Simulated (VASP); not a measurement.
# SrMg (R-3m) in VASP: a series of runs, part 2 of 2

VASP 6.6.1. Earlier steps stand in the parts before.

### Step 3. Single point, PBEsol

INCAR reads:

```
SYSTEM = SrMg
ALGO = Normal
EDIFF = 1E-6
ENCUT = 600
GGA = PS
GGA_COMPAT = .FALSE.
ISIF = 2
ISMEAR = -1
LASPH = .TRUE.
LCHARG = .TRUE.
LELF = .TRUE.
LREAL = .FALSE.
LVHAR = .TRUE.
LWAVE = .FALSE.
NBANDS = 13
NELM = 120
PREC = Accurate
SIGMA = 0.05
```

KPOINTS reads:

```
k-points
0
G
  8 8 8
  0 0 0
```

POSCAR reads:

```
SrMg
1.0
    2.0418070000      1.1788380000      5.5224160000
   -2.0418070000      1.1788380000      5.5224160000
    0.0000000000     -2.3576760000      5.5224160000
Sr Mg
1 1
Direct
    0.5000000000      0.5000000000      0.5000000000
    0.0000000000      0.0000000000      0.0000000000
```

Potentials or basis: VASP PAW PBE potentials, release 64 (Sr_sv, Mg).

Command:

```console
> cat potpaw_PBE.64/Sr_sv/POTCAR potpaw_PBE.64/Mg/POTCAR > POTCAR
> mpirun -np 1 vasp_std > vasp.out
```

OUTCAR:

```text
SYSTEM = SrMg
   EDIFF = 1E-6
   ENCUT = 600
   GGA = PS
   ISIF = 2
   ISMEAR = -1
   LASPH = .TRUE.
   LREAL = .FALSE.
   NELM = 120
   PREC = Accurate

 ion  position               nearest neighbor table
   1  0.500  0.500  0.500-   2 3.63   2 3.63   2 3.63   2 3.63   2 3.63   2 3.63
   2  0.000  0.000  0.000-   1 3.63   1 3.63   1 3.63   1 3.63   1 3.63   1 3.63

  LATTYP: Found a trigonal (rhomboedric) cell.
 ALAT       =     6.0046409828
 COS(alpha) =     0.7687480670

  Lattice vectors:

 A1 = (   2.0418070000,   1.1788380000,   5.5224160000)
 A2 = (  -2.0418070000,   1.1788380000,   5.5224160000)
 A3 = (   0.0000000000,  -2.3576760000,   5.5224160000)

Analysis of symmetry for initial positions (statically):
=====================================================================
 Subroutine PRICEL returns:
 Original cell was already a primitive cell.

 Routine SETGRP: Setting up the symmetry group for a
 trigonal (rhombohedral) supercell.

 Subroutine GETGRP returns: Found 12 space group operations
 (whereof 12 operations were pure point group operations)
 out of a pool of 12 trial point group operations.

The static configuration has the point symmetry D_3d.

Analysis of symmetry for dynamics (positions and initial velocities):
=====================================================================
 Subroutine PRICEL returns:
 Original cell was already a primitive cell.

 Routine SETGRP: Setting up the symmetry group for a
 trigonal (rhombohedral) supercell.

 Subroutine GETGRP returns: Found 12 space group operations
 (whereof 12 operations were pure point group operations)
 out of a pool of 12 trial point group operations.

The dynamic configuration has the point symmetry D_3d.

 Subroutine INISYM returns: Found 12 space group operations
 (whereof 12 operations are pure point group operations),
 and found     1 'primitive' translations

----------------------------------------------------------------------------------------

                                     Primitive cell

[... 119 lines left out ...]
   LEPSILON=     F    determine dielectric tensor
   LRPA    =     F    only Hartree local field effects (RPA)
 non-spin polarized calculation
  energy-cutoff  :      600.00
  volume of cell :       79.75
 maximum number of plane-waves:      2680
   NGX = 23   NGY = 23   NGZ = 23

 number of electron      12.0000000 magnetization

 Free energy of the ion-electron system (eV)
  ---------------------------------------------------
  ext. energy  EPLUGINS =         0.00000000
  ---------------------------------------------------
  free energy    TOTEN  =        -3.30602205 eV

  energy without entropy =       -3.28809756  energy(sigma->0) =       -3.29705981

 E-fermi :   1.4574     XC(G=0):  -7.7332

 val. band max:        1.4522259973   @ k =   0.5000   0.1250   0.1250
 cond. band min:       1.4754416591   @ k =  -0.3750   0.2500   0.2500
 fundamental gap:      0.0232156618
 Fermi energy:         1.4574344115

 k-point     1 :       0.0000    0.0000    0.0000
  band No.  band energies     occupation
      1     -34.5719      2.00000
      2     -16.6105      2.00000
      3     -16.4806      2.00000
      4     -16.4806      2.00000
      5      -3.1202      2.00000
      6       1.2175      1.98367
      7       2.0873      0.00001
      8       4.2421      0.00000
      9       4.2421      0.00000
     10       5.4982      0.00000
     11       5.4982      0.00000
     12       7.7516      0.00000
     13       7.9761      0.00000
[... 354 lines left out ...]
  band No.  band energies     occupation
      1     -34.5630      2.00000
      2     -16.6052      2.00000
      3     -16.5940      2.00000
      4     -16.5094      2.00000
      5      -2.0651      2.00000
      6       0.7696      2.00000
      7       2.6219      0.00000
      8       3.2116      0.00000
      9       4.5349      0.00000
     10       4.5494      0.00000
     11       5.2371      0.00000
     12       6.5081      0.00000
     13       7.3808      0.00000

 [... further k-points ...]

------------------------ aborting loop because EDIFF is reached ----------------------------------------

  FORCE on cell =-STRESS in cart. coord.  units (eV):
  Direction    XX          YY          ZZ          XY          YZ          ZX
  --------------------------------------------------------------------------------------
  -------------------------------------------------------------------------------------
  Total       -0.4956190     -0.4956191      0.1003704      0.0000000      0.0000000      0.0000000
  in kB       -9.9565602     -9.9565632      2.0163547      0.0000000      0.0000000      0.0000000
  external PRESSURE =      -5.9655896 kB  Pullay stress =       0.0000000 kB

 VOLUME and BASIS-vectors are now :
 -----------------------------------------------------------------------------
  energy-cutoff  :      600.00
  volume of cell :       79.75
      direct lattice vectors                 reciprocal lattice vectors
     2.041807000  1.178838000  5.522416000     0.244881127  0.141382163  0.060360055
    -2.041807000  1.178838000  5.522416000    -0.244881127  0.141382163  0.060360055
     0.000000000 -2.357676000  5.522416000     0.000000000 -0.282764327  0.060360055

 POSITION                                       TOTAL-FORCE (eV/Angst)
 -----------------------------------------------------------------------------------
      0.00000      0.00000      8.28362        -0.000000      0.000000     -0.000000
      0.00000      0.00000      0.00000         0.000000     -0.000000      0.000000
 -----------------------------------------------------------------------------------
    total drift:                                0.000000      0.000000     -0.000000

  FREE ENERGIE OF THE ION-ELECTRON SYSTEM (eV)
  ---------------------------------------------------
  free  energy   TOTEN  =        -3.3060220540 eV

  energy  without entropy=       -3.2880975585  energy(sigma->0) =       -3.29705981
```

OSZICAR:

```text
N       E                     dE             d eps       ncg     rms          rms(c)
DAV:   1     0.515094389321E+02    0.51509E+02   -0.56898E+03  1698   0.821E+02
DAV:   2     0.359296003276E+00   -0.51150E+02   -0.49812E+02  2060   0.169E+02
DAV:   3    -0.328221091345E+01   -0.36415E+01   -0.36157E+01  3030   0.342E+01
DAV:   4    -0.335713627489E+01   -0.74925E-01   -0.74844E-01  2115   0.441E+00
DAV:   5    -0.335948467964E+01   -0.23484E-02   -0.23482E-02  2588   0.576E-01    0.161E+01
DAV:   6    -0.331487490037E+01    0.44610E-01   -0.74485E-02  2094   0.125E+00    0.841E+00
DAV:   7    -0.330710049554E+01    0.77744E-02   -0.52197E-02  2188   0.129E+00    0.611E-01
DAV:   8    -0.330596557183E+01    0.11349E-02   -0.61861E-03  2020   0.395E-01    0.210E-01
DAV:   9    -0.330601134164E+01   -0.45770E-04   -0.29373E-04  2383   0.101E-01    0.348E-02
DAV:  10    -0.330601966617E+01   -0.83245E-05   -0.43581E-05  2378   0.257E-02    0.185E-02
DAV:  11    -0.330602223332E+01   -0.25671E-05   -0.21907E-06  2176   0.118E-02    0.868E-03
DAV:  12    -0.330602205399E+01    0.17932E-06   -0.20253E-07  1290   0.306E-03
   1 F= -.33060221E+01 E0= -.32970598E+01  d E =-.179245E-01
```

It took 2.9 min on 1 thread of Intel Xeon (Emerald Rapids), shared host; peak memory 0.37 GiB.

What came out:

```
Free energy            : -3.3060 eV
Pressure               : -0.6 GPa
Band gap on the k mesh : zero (bands 6 and 7 overlap by 0.56 eV)
```

Caveat: the PAW data sets were made with another functional, which shifts forces and pressure a little.

The gap in the log of VASP goes by the Fermi energy; the results here count the filled bands.